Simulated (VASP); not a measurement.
## Band-edge properties of Sb2Au (Fm-3m)

Aim: the gap of Sb2Au, the masses at its band edges and their response to strain. The start is a cell from a database of measured crystal structures.

Calculated with VASP 6.6.1; PBE; plane waves and PAW (Sb, Au), in the first sound run; inputs show where later runs differ.

**1. Starting point**

Symmetry: Fm-3m, No. 225, cubic system. The conventional cell has a = 6.656 Å, b = 6.656 Å, c = 6.656 Å, α = 90.00°, β = 90.00°, γ = 90.00°. Nearest to Sb lie 4 Au at 2.88 Å. Nearest to Au lie 8 Sb at 2.88 Å. Farther neighbours are not listed.

**2. Relaxation of the atoms**

The cell is kept as given; the atoms are relaxed first, so that no residual force shifts the band edges.

Input file INCAR:

```
SYSTEM = Sb2Au
PREC = Accurate
ENCUT = 400
EDIFF = 1E-06
NELM = 100
ISMEAR = 0
SIGMA = 0.02
LREAL = .FALSE.
ALGO = Normal
GGA = PE
NBANDS = 16
LASPH = .TRUE.
LORBIT = 11
LWAVE = .FALSE.
LCHARG = .FALSE.
KPAR = 4
IBRION = 2
NSW = 40
ISIF = 2
EDIFFG = -0.005
```

Input file POSCAR:

```
Sb2Au
1.0
    0.0000000000      3.3280000000      3.3280000000
    3.3280000000      0.0000000000      3.3280000000
    3.3280000000      3.3280000000      0.0000000000
Sb Au
2 1
Direct
    0.2500000000      0.2500000000      0.2500000000
    0.7500000000      0.7500000000      0.7500000000
    0.0000000000      0.0000000000      0.0000000000
```

Input file KPOINTS:

```
Automatic mesh
0
Gamma
8 8 8
0 0 0
```

Potentials, in the order of the species: Sb and Au (PBE family, release 64).

The run is started by

```bash
mpirun -np 4 vasp_std
```

The program printed:

```text
[banner, memory and clock lines left out]
running    4 mpi-ranks, on    1 nodes
 distrk:  each k-point on    1 cores,    4 groups
 distr:  one band on    1 cores,    1 groups

 POSCAR found type information on POSCAR SbAu
 POSCAR found :  2 types and       3 ions
 LDA part: xc-table for (Slater+PW92), standard interpolation
 POSCAR, INCAR and KPOINTS ok, starting setup
 FFT: planning ... GRIDC
 FFT: planning ... GRID_SOFT
 FFT: planning ... GRID
 WAVECAR not read
 entering main loop
       N       E                     dE             d eps       ncg     rms          rms(c)
DAV:   1     0.936333321183E+02    0.93633E+02   -0.71528E+03   936   0.862E+02
DAV:   2    -0.864415422107E+01   -0.10228E+03   -0.98958E+02  1192   0.185E+02
DAV:   3    -0.117900173539E+02   -0.31459E+01   -0.31168E+01  1080   0.371E+01
DAV:   4    -0.118137572142E+02   -0.23740E-01   -0.23737E-01  1192   0.368E+00
DAV:   5    -0.118141351742E+02   -0.37796E-03   -0.37795E-03  1120   0.429E-01    0.834E+00
DAV:   6    -0.112228506355E+02    0.59128E+00   -0.39688E+00   992   0.192E+01    0.719E+00
DAV:   7    -0.111684260324E+02    0.54425E-01   -0.26619E-01   984   0.512E+00    0.398E+00
DAV:   8    -0.111556631985E+02    0.12763E-01   -0.52507E-02  1024   0.166E+00    0.384E-01
DAV:   9    -0.111527421827E+02    0.29210E-02   -0.12861E-02  1056   0.120E+00    0.148E-01
DAV:  10    -0.111528342421E+02   -0.92059E-04   -0.80711E-04  1080   0.171E-01    0.398E-02
DAV:  11    -0.111528396708E+02   -0.54286E-05   -0.43109E-05  1168   0.609E-02    0.181E-02
DAV:  12    -0.111528403213E+02   -0.65051E-06   -0.64414E-06   968   0.188E-02
   1 F= -.11152840E+02 E0= -.11152739E+02  d E =-.111528E+02
 curvature:   0.00 expect dE= 0.000E+00 dE for cont linesearch  0.000E+00
 trial: gam= 0.00000 g(F)=  0.160E-46 g(S)=  0.000E+00 ort = 0.000E+00 (trialstep = 0.100E+01)
 search vector abs. value=  0.100E-09
 reached required accuracy - stopping structural energy minimisation
```

Run time: 4.2 s. Hardware: 4 MPI ranks of Intel Xeon 6975P-C (Granite Rapids), shared host; peak memory 0.7 GiB.

The logs omit lines about the potential files and the build; timing stands in the text.

OUTCAR, selected parts (step 2):

```text
ion  position               nearest neighbor table
   1  0.250  0.250  0.250-   3 2.88   3 2.88   3 2.88   3 2.88   2 3.33   2 3.33   2 3.33   2 3.33
                             2 3.33   2 3.33
   2  0.750  0.750  0.750-   3 2.88   3 2.88   3 2.88   3 2.88   1 3.33   1 3.33   1 3.33   1 3.33
                             1 3.33   1 3.33
   3  0.000  0.000  0.000-   2 2.88   2 2.88   2 2.88   1 2.88   2 2.88   1 2.88   1 2.88   1 2.88

  LATTYP: Found a face centered cubic cell.
 ALAT       =     6.6560000000

 Subroutine GETGRP returns: Found 48 space group operations
 (whereof 48 operations were pure point group operations)

The static configuration has the point symmetry O_h .

 Found     29 irreducible k-points:

   k-points           NKPTS =     29   k-points in BZ     NKDIM =     29   number of bands    NBANDS=     16

   dimension x,y,z NGX =    32 NGY =   32 NGZ =   32
   dimension x,y,z NGXF=    64 NGYF=   64 NGZF=   64

   ENCUT  =  400.0 eV  29.40 Ry    5.42 a.u.   7.68  7.68  7.68*2*pi/ulx,y,z

   NELECT =      21.0000    total number of electrons

 k-points in reciprocal lattice and weights: Automatic mesh
   0.00000000  0.00000000  0.00000000       0.002
   0.12500000  0.00000000  0.00000000       0.016
   0.25000000  0.00000000  0.00000000       0.016
   0.37500000  0.00000000  0.00000000       0.016
   0.50000000  0.00000000  0.00000000       0.008
   0.12500000  0.12500000  0.00000000       0.012
   0.25000000  0.12500000  0.00000000       0.047
   0.37500000  0.12500000  0.00000000       0.047
   0.50000000  0.12500000  0.00000000       0.047
[...]
-0.37500000  0.50000000  0.12500000       0.023
  -0.25000000  0.50000000  0.25000000       0.012

 average (electrostatic) potential at core
       1 -84.6512       2 -84.6512       3 -66.1066

 E-fermi :   8.8873

 k-point     1 :       0.0000    0.0000    0.0000
  band No.  band energies     occupation
    ...
      6       3.4606      2.00000
      7       3.4606      2.00000
      8       8.5466      2.00000
      9       8.5466      2.00000
     10       8.5466      2.00000
     11       9.3902      0.00000
     12       9.3902      0.00000
     13       9.3902      0.00000
     14      10.4254      0.00000
     15      11.4132      0.00000
    ...

 k-point     2 :       0.1250    0.0000    0.0000
  band No.  band energies     occupation
    ...
      6       3.4394      2.00000
      7       3.4394      2.00000
      8       7.1366      2.00000
      9       8.1003      2.00000
     10       8.1003      2.00000
     11       9.0624      0.00000
     12       9.4356      0.00000
     13       9.4356      0.00000
     14      11.0132      0.00000
     15      11.7879      0.00000
    ...

 k-point     3 :       0.2500    0.0000    0.0000
  band No.  band energies     occupation
    ...
      7       3.9588      2.00000
      8       5.7773      2.00000
      9       7.3502      2.00000
     10       7.3502      2.00000
     11       8.4684      2.00000
     12       9.2878      0.00000
     13       9.2878      0.00000
     14      11.4561      0.00000
     15      12.7938      0.00000
     16      12.7938      0.00000

  Total        4.1065065      4.1065065      4.1065065      0.0000000      0.0000000     -0.0000000
  in kB       89.2489571     89.2489571     89.2489571      0.0000000      0.0000000     -0.0000000
  external PRESSURE =      89.2489571 kB  Pullay stress =       0.0000000 kB

  energy-cutoff  :      400.00
  volume of cell :       73.72
      direct lattice vectors                 reciprocal lattice vectors
     0.000000000  3.328000000  3.328000000    -0.150240385  0.150240385  0.150240385
     3.328000000  0.000000000  3.328000000     0.150240385 -0.150240385  0.150240385
     3.328000000  3.328000000  0.000000000     0.150240385  0.150240385 -0.150240385

 POSITION                                       TOTAL-FORCE (eV/Angst)
 -----------------------------------------------------------------------------------
      1.66400      1.66400      1.66400        -0.000000     -0.000000     -0.000000
      4.99200      4.99200      4.99200         0.000000      0.000000      0.000000
      0.00000      0.00000      0.00000         0.000000      0.000000      0.000000
 -----------------------------------------------------------------------------------
    total drift:                                0.000000     -0.000000      0.000000

  FREE ENERGIE OF THE ION-ELECTRON SYSTEM (eV)
  ---------------------------------------------------
  free  energy   TOTEN  =       -11.1528403213 eV

  energy  without entropy=      -11.1526375028  energy(sigma->0) =      -11.15273891

 reached required accuracy - stopping structural energy minimisation

 total charge
# of ion       s       p       d       tot
------------------------------------------
    1        1.268   1.073   0.045   2.386
    2        1.268   1.073   0.045   2.386
    3        0.623   0.445   8.683   9.751
--------------------------------------------------
tot          3.159   2.591   8.773  14.524

[... 3 further parts left out ...]
```

CONTCAR:

```
Sb2Au
   1.00000000000000
     0.0000000000000000    3.3279999999999998    3.3279999999999998
     3.3279999999999998    0.0000000000000000    3.3279999999999998
     3.3279999999999998    3.3279999999999998    0.0000000000000000
  Sb              Au
     2     1
Direct
     0.2500000000000000    0.2500000000000000    0.2500000000000000
     0.7500000000000000    0.7500000000000000    0.7500000000000000
     0.0000000000000000    0.0000000000000000    0.0000000000000000
```

This run has no spin polarisation. Its electron count is odd, so without a moment it is a metal by construction. The run keeps the 48 symmetry operations of its start, so it cannot find a distortion of lower symmetry.

The forces vanish from the start, and no atom moves.

Numbers from this step:

| Item | Value |
| --- | --- |
| SCF cycles | 12 |
| electrons | 21 |
| bands | 16 |
| irreducible k-points | 29 |
| symmetry operations | 48 |
| free energy (TOTEN) | -11.15 eV |
| energy at zero smearing | -11.15 eV |
| Fermi energy | 8.887 eV |
| pressure | 8.925 GPa |
| metallic | yes |

**3. Bands on a dense mesh**

A dense even mesh and a path are solved together, since either alone can miss a band edge.

INCAR, as its differences from that of step 2:

```diff
@@ -10,3 +10,3 @@
 GGA = PE
-NBANDS = 16
+NBANDS = 23
 LASPH = .TRUE.
@@ -16,5 +16,2 @@
 KPAR = 4
-IBRION = 2
-NSW = 40
 ISIF = 2
-EDIFFG = -0.005
```

POSCAR is that of step 2.

Input file KPOINTS:

```
Automatic mesh
0
Gamma
10 10 10
0 0 0
```

Input file KPOINTS_OPT:

```
Line mode
24
Line-mode
Reciprocal
  0.00000000   0.00000000   0.00000000 GAMMA
  0.50000000   0.00000000   0.50000000 X

  0.50000000   0.00000000   0.50000000 X
  0.50000000   0.25000000   0.75000000 W

  0.50000000   0.25000000   0.75000000 W
  0.37500000   0.37500000   0.75000000 K

  0.37500000   0.37500000   0.75000000 K
  0.00000000   0.00000000   0.00000000 GAMMA

  0.00000000   0.00000000   0.00000000 GAMMA
  0.50000000   0.50000000   0.50000000 L

  0.50000000   0.50000000   0.50000000 L
  0.62500000   0.25000000   0.62500000 U

  0.62500000   0.25000000   0.62500000 U
  0.50000000   0.25000000   0.75000000 W

  0.50000000   0.25000000   0.75000000 W
  0.50000000   0.50000000   0.50000000 L

  0.50000000   0.50000000   0.50000000 L
  0.37500000   0.37500000   0.75000000 K

  0.62500000   0.25000000   0.62500000 U
  0.50000000   0.00000000   0.50000000 X
```

The run is started by

```bash
mpirun -np 4 vasp_std
```

The program printed:

```text
[... set-up lines as in an earlier step ...]
 entering main loop
       N       E                     dE             d eps       ncg     rms          rms(c)
DAV:   1     0.822837289127E+02    0.82284E+02   -0.67246E+03  2186   0.598E+02
DAV:   2    -0.859987913073E+01   -0.90884E+02   -0.86705E+02  2579   0.144E+02
DAV:   3    -0.117834070223E+02   -0.31835E+01   -0.31551E+01  2652   0.272E+01
DAV:   4    -0.118077228454E+02   -0.24316E-01   -0.24313E-01  2449   0.281E+00
DAV:   5    -0.118080777412E+02   -0.35490E-03   -0.35489E-03  2687   0.338E-01    0.835E+00
DAV:   6    -0.112134018933E+02    0.59468E+00   -0.29246E+00  2386   0.133E+01    0.712E+00
DAV:   7    -0.111567918600E+02    0.56610E-01   -0.20266E-01  2330   0.345E+00    0.392E+00
DAV:   8    -0.111437302090E+02    0.13062E-01   -0.32038E-02  2428   0.996E-01    0.306E-01
DAV:   9    -0.111416794555E+02    0.20508E-02   -0.72580E-03  2512   0.713E-01    0.144E-01
DAV:  10    -0.111417642023E+02   -0.84747E-04   -0.46185E-04  2596   0.995E-02    0.400E-02
DAV:  11    -0.111417620274E+02    0.21749E-05   -0.43080E-05  2526   0.538E-02    0.150E-02
DAV:  12    -0.111417637407E+02   -0.17133E-05   -0.59208E-06  2484   0.122E-02    0.623E-03
DAV:  13    -0.111417636313E+02    0.10943E-06   -0.12545E-06  2214   0.890E-03
   1 F= -.11141764E+02 E0= -.11141643E+02  d E =-.240344E-03
 Start KPOINTS_OPT (optional k-point list driver)
k-point batch [1-47\240]
       N       E                     dE             ncg
DAV:   1     0.722344612838E+04   -0.12127E+05     2170
DAV:   2     0.300934147057E+04   -0.42141E+04     2585
DAV:   3     0.287702721216E+04   -0.13231E+03     2638
DAV:   4     0.287589919509E+04   -0.11280E+01     2449
DAV:   5     0.287587938127E+04   -0.19814E-01     2729
DAV:   6     0.287587888573E+04   -0.49554E-03     2519
DAV:   7     0.287587887171E+04   -0.14014E-04     2667
DAV:   8     0.287587887136E+04   -0.35715E-06     1805
[...]
k-point batch [236-240\240]
       N       E                     dE             ncg
DAV:   1     0.238305430983E+05   -0.19629E+04      238
DAV:   2     0.234049039104E+05   -0.42564E+03      286
DAV:   3     0.233919975993E+05   -0.12906E+02      286
DAV:   4     0.233918835767E+05   -0.11402E+00      244
DAV:   5     0.233918815059E+05   -0.20708E-02      265
DAV:   6     0.233918814524E+05   -0.53528E-04      286
DAV:   7     0.233918814508E+05   -0.15762E-05      279
DAV:   8     0.233918814508E+05   -0.39676E-07      216
```

Run time: 26 s. Hardware: 4 MPI ranks; peak memory 0.92 GiB.

Parts of OUTCAR (step 3):

```text
The static configuration has the point symmetry O_h .

 Found     47 irreducible k-points:

   k-points           NKPTS =     47   k-points in BZ     NKDIM =     47   number of bands    NBANDS=     23

   NELECT =      21.0000    total number of electrons

 E-fermi :   8.8460

 k-point     1 :       0.0000    0.0000    0.0000
  band No.  band energies     occupation
    ...
      6       3.4570      2.00000
      7       3.4570      2.00000
      8       8.5449      2.00000
      9       8.5449      2.00000
     10       8.5449      2.00000
     11       9.3898      0.00000
     12       9.3898      0.00000
     13       9.3898      0.00000
     14      10.4240      0.00000
     15      11.4130      0.00000
    ...

 k-point     2 :       0.1000    0.0000    0.0000
  band No.  band energies     occupation
    ...
      6       3.4427      2.00000
      7       3.4427      2.00000
      8       7.5040      2.00000
      9       8.2349      2.00000
     10       8.2349      2.00000
     11       9.1464      0.00000
     12       9.4375      0.00000
     13       9.4375      0.00000
     14      10.9607      0.00000
     15      11.6536      0.00000
    ...

  Total        4.0944147      4.0944147      4.0944147      0.0000000      0.0000000     -0.0000000
  in kB       88.9861597     88.9861597     88.9861597      0.0000000      0.0000000     -0.0000000
  external PRESSURE =      88.9861597 kB  Pullay stress =       0.0000000 kB

 POSITION                                       TOTAL-FORCE (eV/Angst)
 -----------------------------------------------------------------------------------
      1.66400      1.66400      1.66400        -0.000000     -0.000000     -0.000000
      4.99200      4.99200      4.99200         0.000000      0.000000      0.000000
      0.00000      0.00000      0.00000        -0.000000     -0.000000      0.000000
 -----------------------------------------------------------------------------------
    total drift:                                0.000000     -0.000000      0.000000

  FREE ENERGIE OF THE ION-ELECTRON SYSTEM (eV)
  ---------------------------------------------------
  free  energy   TOTEN  =       -11.1417636313 eV

  energy  without entropy=      -11.1415232873  energy(sigma->0) =      -11.14164346

 total charge
# of ion       s       p       d       tot
------------------------------------------
    1        1.268   1.074   0.045   2.386
    2        1.268   1.074   0.045   2.386
    3        0.624   0.445   8.681   9.750
--------------------------------------------------
tot          3.160   2.592   8.771  14.523

[... 6 parts as in an earlier step ...]

[... 6 further parts left out ...]
```

Numbers from this step:

- SCF cycles: 13
- bands: 23
- irreducible k-points: 47
- free energy (TOTEN): -11.14 eV
- energy at zero smearing: -11.14 eV
- Fermi energy: 8.846 eV
- pressure: 8.899 GPa

Electronic bands along the path, in eV, zero at the Fermi level; # counts the bands kept:

```
          point     #6     #7     #8     #9    #10   #11   #12   #13
              Γ  -5.39  -0.30  -0.30  -0.30   0.54  0.54  0.54  1.58
0.48 of the way  -4.48  -3.59  -2.79  -2.79   0.97  1.02  2.09  2.09
              X  -5.22  -4.66  -4.66  -3.69   0.38  3.70  3.70  3.97
0.48 of the way  -5.26  -5.06  -4.27  -2.72   0.95  1.95  3.43  4.26
              W  -5.45  -5.25  -4.07  -0.64  -0.64  2.09  3.26  3.73
0.48 of the way  -5.45  -5.09  -4.01  -1.75   0.52  1.83  3.02  4.09
              K  -5.46  -4.88  -3.89  -2.46   1.63  1.65  2.20  3.85
0.48 of the way  -4.66  -4.50  -1.60  -1.56  -0.97  0.25  2.27  2.31
              Γ  -5.39  -0.30  -0.30  -0.30   0.54  0.54  0.54  1.58
0.52 of the way  -4.89  -3.11  -1.56  -1.56  -0.44  0.42  0.42  2.68
              L  -5.36  -2.40  -2.40  -2.36  -1.50  0.20  0.20  4.77
0.48 of the way  -5.38  -4.33  -2.99  -1.89  -0.26  0.95  1.71  3.33
              U  -5.46  -4.88  -3.89  -2.46   1.63  1.65  2.20  3.85
0.48 of the way  -5.46  -5.07  -4.00  -1.85   0.63  1.80  2.96  4.05
              W  -5.45  -5.25  -4.07  -0.64  -0.64  2.09  3.26  3.73
0.52 of the way  -5.41  -4.54  -3.29  -1.26  -0.80  1.75  1.76  3.19
              L  -5.36  -2.40  -2.40  -2.36  -1.50  0.20  0.20  4.77
0.48 of the way  -5.38  -4.33  -2.99  -1.89  -0.26  0.95  1.71  3.33
              K  -5.46  -4.88  -3.89  -2.46   1.63  1.65  2.20  3.85
      jump to U  -5.46  -4.88  -3.89  -2.46   1.63  1.65  2.20  3.85
0.52 of the way  -5.38  -4.76  -4.43  -3.20   0.68  2.98  3.18  4.01
              X  -5.22  -4.66  -4.66  -3.69   0.38  3.70  3.70  3.97
```

Of the projections kept (Sb, Au), the largest for each band there; the rest of the weight can lie on other orbitals:

```
point       #6       #7       #8       #9      #10      #11      #12      #13
    Γ  Au 0.99  Au 0.51  Au 0.51  Au 0.51  Sb 0.69  Sb 0.69  Sb 0.69  Au 0.75
    X  Au 0.98  Sb 0.79  Sb 0.79  Au 0.81  Au 0.74  Sb 0.87  Sb 0.87  Sb 1.00
    W  Au 0.89  Au 0.99  Au 0.78  Sb 0.66  Sb 0.66  Au 0.57  Sb 1.00  Au 0.56
    K  Au 0.95  Au 0.93  Sb 0.53  Au 0.60  Sb 0.84  Au 0.59  Sb 0.81  Sb 0.92
    Γ  Au 0.99  Au 0.51  Au 0.51  Au 0.51  Sb 0.69  Sb 0.69  Sb 0.69  Au 0.75
    L  Au 1.00  Sb 0.76  Sb 0.76  Au 0.60  Sb 0.96  Sb 0.55  Sb 0.55  Sb 0.62
```

At 8.9 GPa the cell is away from the equilibrium volume of this level: left free, it would expand.

[end of part 1 of 3]

[Lines on the potential files, build, host, timing and source positions are cut from VASP's logs without a mark.]

[Logs are printed without paths, hosts, clocks, repeated set-up lines and the standing remarks that a program may print on its own settings, such as how far it seeks lower states.]

[Hosts, paths, dates, database ids (printed as entryN), source tags and the programs' standing remarks are cut or masked in the printed files.]

[In band tables of VASP the shares of atoms and orbitals are scaled to a sum of 1 inside the atoms' spheres.]

[Gaps and slopes under strain along one axis are those of the sampled path and mesh points; where strain splits equal valleys, another of them can be the edge.]
